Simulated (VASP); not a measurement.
# BaC2 (R-3m) in VASP: notebook, part 2 of 2

VASP 6.6.1. Earlier steps stand in the parts before.

### Step 3. Single point, PBEsol

This run uses another cell than the first one, of 18.31 Å³/atom.

INCAR reads:

```
ALGO     = Normal         # electronic algorithm
EDIFF    = 1E-6           # SCF threshold, eV
ENCUT    = 520            # plane-wave cutoff, eV
GGA      = PS             # functional
ISIF     = 2              # what is computed and relaxed
ISMEAR   = 0              # smearing method
LASPH    = T              # aspherical terms in the spheres
LCHARG   = F              # write CHGCAR
LREAL    = F              # projectors in reciprocal space
LWAVE    = F              # write WAVECAR
NBANDS   = 16             # bands
NELM     = 80             # most SCF steps
PREC     = Accurate       # precision mode
SIGMA    = 0.01           # smearing width, eV
```

KPOINTS reads:

```
k-points
0
Gamma
  9 9 9
```

POSCAR reads:

```
BaC2
1.0
    2.5416956291      1.4674486557      2.4538814768
   -2.5416956291      1.4674486557      2.4538814768
    0.0000000000     -2.9348973113      2.4538814769
Ba C
1 2
Direct
    1.0000000000      0.0000000000      0.0000000000
    0.5859284659      0.5859284659      0.5859284659
    0.4140715341      0.4140715341      0.4140715341
```

Potentials or basis: VASP PAW PBE potentials, release 64 (Ba_sv, C).

Launch:

```bash
$ cat potpaw_PBE.64/Ba_sv/POTCAR potpaw_PBE.64/C/POTCAR > POTCAR
$ mpirun -np 1 vasp_std > vasp.out
```

OUTCAR:

```text
EDIFF = 1E-6
   ENCUT = 520
   GGA = PS
   ISIF = 2
   ISMEAR = 0
   LASPH = T
   LREAL = F
   NELM = 80
   PREC = Accurate

 ion  position               nearest neighbor table
   1  0.000  0.000  0.000-   2 2.99   2 2.99   3 2.99   3 2.99   2 2.99   3 2.99   3 3.05   2 3.05

   2  0.586  0.586  0.586-   3 1.27   1 2.99   1 2.99   1 2.99   1 3.05
   3  0.414  0.414  0.414-   2 1.27   1 2.99   1 2.99   1 2.99   1 3.05

  LATTYP: Found a trigonal (rhomboedric) cell.
 ALAT       =     3.8255923110
 COS(alpha) =     0.1171646634

  Lattice vectors:

 A1 = (   2.5416956291,   1.4674486557,   2.4538814768)
 A2 = (  -2.5416956291,   1.4674486557,   2.4538814768)
 A3 = (   0.0000000000,  -2.9348973113,   2.4538814769)

Analysis of symmetry for initial positions (statically):
=====================================================================
 Subroutine PRICEL returns:
 Original cell was already a primitive cell.

 Routine SETGRP: Setting up the symmetry group for a
 trigonal (rhombohedral) supercell.

[... 162 lines left out ...]
  ext. energy  EPLUGINS =         0.00000000
  ---------------------------------------------------
  free energy    TOTEN  =       -20.76597260 eV

  energy without entropy =      -20.76597260  energy(sigma->0) =      -20.76597260

 E-fermi :   2.2516     XC(G=0):  -9.9135

 val. band max:        2.1312912565   @ k =  -0.4444   0.4444   0.4444
 cond. band min:       3.2462248227   @ k =   0.0000   0.0000   0.0000
 fundamental gap:      1.1149335662
 Fermi energy:         2.2516218713

 k-point     1 :       0.0000    0.0000    0.0000
  band No.  band energies     occupation
      1     -24.4483      2.00000
      2     -10.6207      2.00000
      3      -9.3055      2.00000
      4      -9.3055      2.00000
      5      -9.1500      2.00000
      6      -0.3540      2.00000
[... 433 lines left out ...]
      3     -10.0560      2.00000
      4     -10.0291      2.00000
      5      -9.0417      2.00000
      6      -1.3736      2.00000
[... 8 lines left out ...]
     15      10.8531      0.00000
     16      11.7201      0.00000

 [... further k-points ...]
[... 5 lines left out ...]
  --------------------------------------------------------------------------------------
  -------------------------------------------------------------------------------------
  Total        0.4139807      0.4139807      0.4922143      0.0000000     -0.0000000      0.0000000
  in kB       12.0781204     12.0781204     14.3606322      0.0000000     -0.0000000      0.0000000
  external PRESSURE =      12.8389576 kB  Pullay stress =       0.0000000 kB

 VOLUME and BASIS-vectors are now :
 -----------------------------------------------------------------------------
  energy-cutoff  :      520.00
  volume of cell :       54.92
      direct lattice vectors                 reciprocal lattice vectors
     2.541695629  1.467448656  2.453881477     0.196719070  0.113575808  0.135839215
    -2.541695629  1.467448656  2.453881477    -0.196719070  0.113575808  0.135839215
     0.000000000 -2.934897311  2.453881477     0.000000000 -0.227151616  0.135839215

 POSITION                                       TOTAL-FORCE (eV/Angst)
 -----------------------------------------------------------------------------------
      0.00000      0.00000      0.00000         0.000000      0.000000     -0.000000
      0.00000      0.00000      4.31340         0.000000      0.000000      0.079564
      0.00000      0.00000      3.04825         0.000000     -0.000000     -0.079564
 -----------------------------------------------------------------------------------
    total drift:                                0.000000     -0.000000     -0.000000

  FREE ENERGIE OF THE ION-ELECTRON SYSTEM (eV)
  ---------------------------------------------------
  free  energy   TOTEN  =       -20.7659726036 eV

  energy  without entropy=      -20.7659726036  energy(sigma->0) =      -20.76597260
```

OSZICAR:

```text
N       E                     dE             d eps       ncg     rms          rms(c)
DAV:   1     0.730615777921E+02    0.73062E+02   -0.85514E+03  2720   0.102E+03
DAV:   2    -0.190923223324E+02   -0.92154E+02   -0.86424E+02  3872   0.191E+02
DAV:   3    -0.232901576877E+02   -0.41978E+01   -0.41855E+01  3672   0.411E+01
DAV:   4    -0.233395918452E+02   -0.49434E-01   -0.49424E-01  3640   0.444E+00
DAV:   5    -0.233407546399E+02   -0.11628E-02   -0.11628E-02  3584   0.508E-01    0.844E+00
DAV:   6    -0.209311856013E+02    0.24096E+01   -0.44022E+00  3280   0.116E+01    0.464E+00
DAV:   7    -0.207700544732E+02    0.16113E+00   -0.11727E+00  3736   0.643E+00    0.193E+00
DAV:   8    -0.207713774064E+02   -0.13229E-02   -0.15572E-01  3384   0.234E+00    0.470E-01
DAV:   9    -0.207665067969E+02    0.48706E-02   -0.37029E-02  3448   0.132E+00    0.165E-01
DAV:  10    -0.207659756217E+02    0.53118E-03   -0.36358E-03  3384   0.405E-01    0.926E-02
DAV:  11    -0.207660121194E+02   -0.36498E-04   -0.10441E-03  3592   0.221E-01    0.570E-02
DAV:  12    -0.207659759063E+02    0.36213E-04   -0.14718E-04  3336   0.842E-02    0.306E-02
DAV:  13    -0.207659741864E+02    0.17200E-05   -0.96079E-06  3480   0.188E-02    0.162E-02
DAV:  14    -0.207659728716E+02    0.13147E-05   -0.13051E-06  1896   0.851E-03    0.595E-03
DAV:  15    -0.207659726036E+02    0.26800E-06   -0.41841E-07  1512   0.463E-03
   1 F= -.20765973E+02 E0= -.20765973E+02  d E =-.607249E-67
```

Run time: 46 s. Hardware: 1 thread of Intel Xeon Platinum 8259CL at 2.50GHz (Skylake/Cascade Lake), shared host; peak memory 0.21 GiB.

What came out:

```
Free energy            : -20.7660 eV
Pressure               : 1.3 GPa
Largest force          : 0.080 eV/Å
Band gap on the k mesh : 1.11 eV (least direct gap 1.97 eV)
```

Forces in eV/Å, atoms in the order of the input:
```
Ba   0.000  0.000  0.000
C    0.000  0.000  0.080
C    0.000  0.000 -0.080
```

Stress tensor (GPa, compression positive):
```
1.21 0.00 0.00
0.00 1.21 0.00
0.00 0.00 1.44
```

Levels at points of the mesh, in eV from the valence-band top:
| k point | band 6 | band 7 | band 8 | band 9 | band 10 | band 11 | band 12 | band 13 |
| --- | --- | --- | --- | --- | --- | --- | --- | --- |
| (0.00, 0.00, 0.00) | -2.49 | -2.21 | -0.86 | -0.86 | 1.11 | 1.11 | 5.19 | 5.19 |

Caveat: the PAW data sets were made with another functional, which shifts forces and pressure a little; spin-orbit coupling is left out, which moves the levels of the heavy elements; an odd mesh through Γ misses points on the zone boundary, where band edges can lie.

### Step 4. Relaxation of the atoms, PBEsol (strain zz of +0.005)

INCAR reads:

```
PREC = Accurate
ENCUT = 520
EDIFF = 1E-7
ISMEAR = 0
SIGMA = 0.01
LREAL = F
LASPH = T
NELM = 100
ALGO = Normal
ISIF = 2
LWAVE = F
LCHARG = F
GGA = PS
IBRION = 2
NSW = 50
EDIFFG = -0.002
```

KPOINTS reads:

```
Automatic mesh
0
Gamma
  6 6 6
```

POSCAR reads:

```
BaC2
1.0
    2.5416956291      1.4674486557      2.4661508842
   -2.5416956291      1.4674486557      2.4661508842
    0.0000000000     -2.9348973113      2.4661508843
Ba C
1 2
Direct
    1.0000000000      0.0000000000      0.0000000000
    0.5859284659      0.5859284659      0.5859284659
    0.4140715341      0.4140715341      0.4140715341
```

Launch:

```bash
$ cat potpaw_PBE.64/Ba_sv/POTCAR potpaw_PBE.64/C/POTCAR > POTCAR
$ mpirun -np 1 vasp_std > vasp.out
```

It took 46 s on 1 thread of Intel Xeon Platinum 8259CL at 2.50GHz (Skylake/Cascade Lake), shared host; peak memory 0.18 GiB.

The run converged. Its results:

| Item | Value |
| --- | --- |
| Free energy | -20.7673 eV |
| Energy gained by relaxing | 0.3 meV/atom |
| Ionic steps | 3 |
| Pressure after relaxing | 0.9 GPa |
| Band gap on the k mesh | 1.10 eV (least direct gap 1.99 eV) |

Stress tensor (GPa, compression positive):
```
1.04 0.00 0.00
0.00 1.04 0.00
0.00 0.00 0.50
```

Step by step:
| step | energy change (eV) | largest force (eV/Å) | pressure (GPa) |
| --- | --- | --- | --- |
| 1 | 0.0000 | 0.3531 | 0.47 |
| 2 | 0.0324 | 2.3449 | 3.38 |
| 3 | -0.0009 | 0.0015 | 0.86 |

Final structure:
```
Ba C
1.0
     2.54170    1.46745    2.46615
    -2.54170    1.46745    2.46615
     0.00000   -2.93490    2.46615
Ba C
1 2
Direct
  0.00000 0.00000 0.00000
  0.58560 0.58560 0.58560
  0.41440 0.41440 0.41440
```

Levels at points of the mesh, in eV from the valence-band top:
| k point | band 7 | band 8 | band 9 | band 10 | band 11 | band 12 |
| --- | --- | --- | --- | --- | --- | --- |
| (0.00, 0.00, 0.00) | -2.23 | -0.88 | -0.88 | 1.10 | 1.10 | 5.11 |
| (0.50, 0.00, 0.00) | -2.02 | -1.57 | -0.77 | 2.83 | 3.79 | 5.43 |
| (0.50, 0.50, 0.00) | -1.96 | -1.78 | -1.09 | 2.34 | 4.14 | 4.70 |
| (0.50, 0.50, 0.50) | -3.32 | -3.32 | 0.00 | 6.54 | 6.54 | 7.45 |

Caveat: the cell differs from its parent crystal (strain zz of +0.005); the PAW data sets were made with another functional, which shifts forces and pressure a little; spin-orbit coupling is left out, which moves the levels of the heavy elements.

### Step 5. Overview

```csv
task,cell,k mesh,gap on the mesh (eV),pressure (GPa),largest force (eV/Å)
single point,"a = 3.833 Å, angles 83.1°, 3 atoms",6 × 6 × 6,1.11,1.0,0.08
single point,"a = 3.826 Å, angles 83.3°, 3 atoms",9 × 9 × 9,1.11,1.3,0.08
relaxation of the atoms,"atoms relaxed from a = 3.833 Å, angles 83.1°, 3 atoms",6 × 6 × 6,1.10,0.9,-
```

Alike in all rows: level PBEsol; potentials or basis VASP PAW PBE potentials, release 64 (Ba_sv, C); no spin polarisation; cutoff (eV) 520; smearing gaussian 0.01 eV.

Caveats: the PAW data sets were made with another functional, which shifts forces and pressure a little; spin-orbit coupling is left out, which moves the levels of the heavy elements; an odd mesh through Γ misses points on the zone boundary, where band edges can lie (at least some runs).

Total energies depend on the potentials used, so only differences within one code and one set of settings carry meaning.
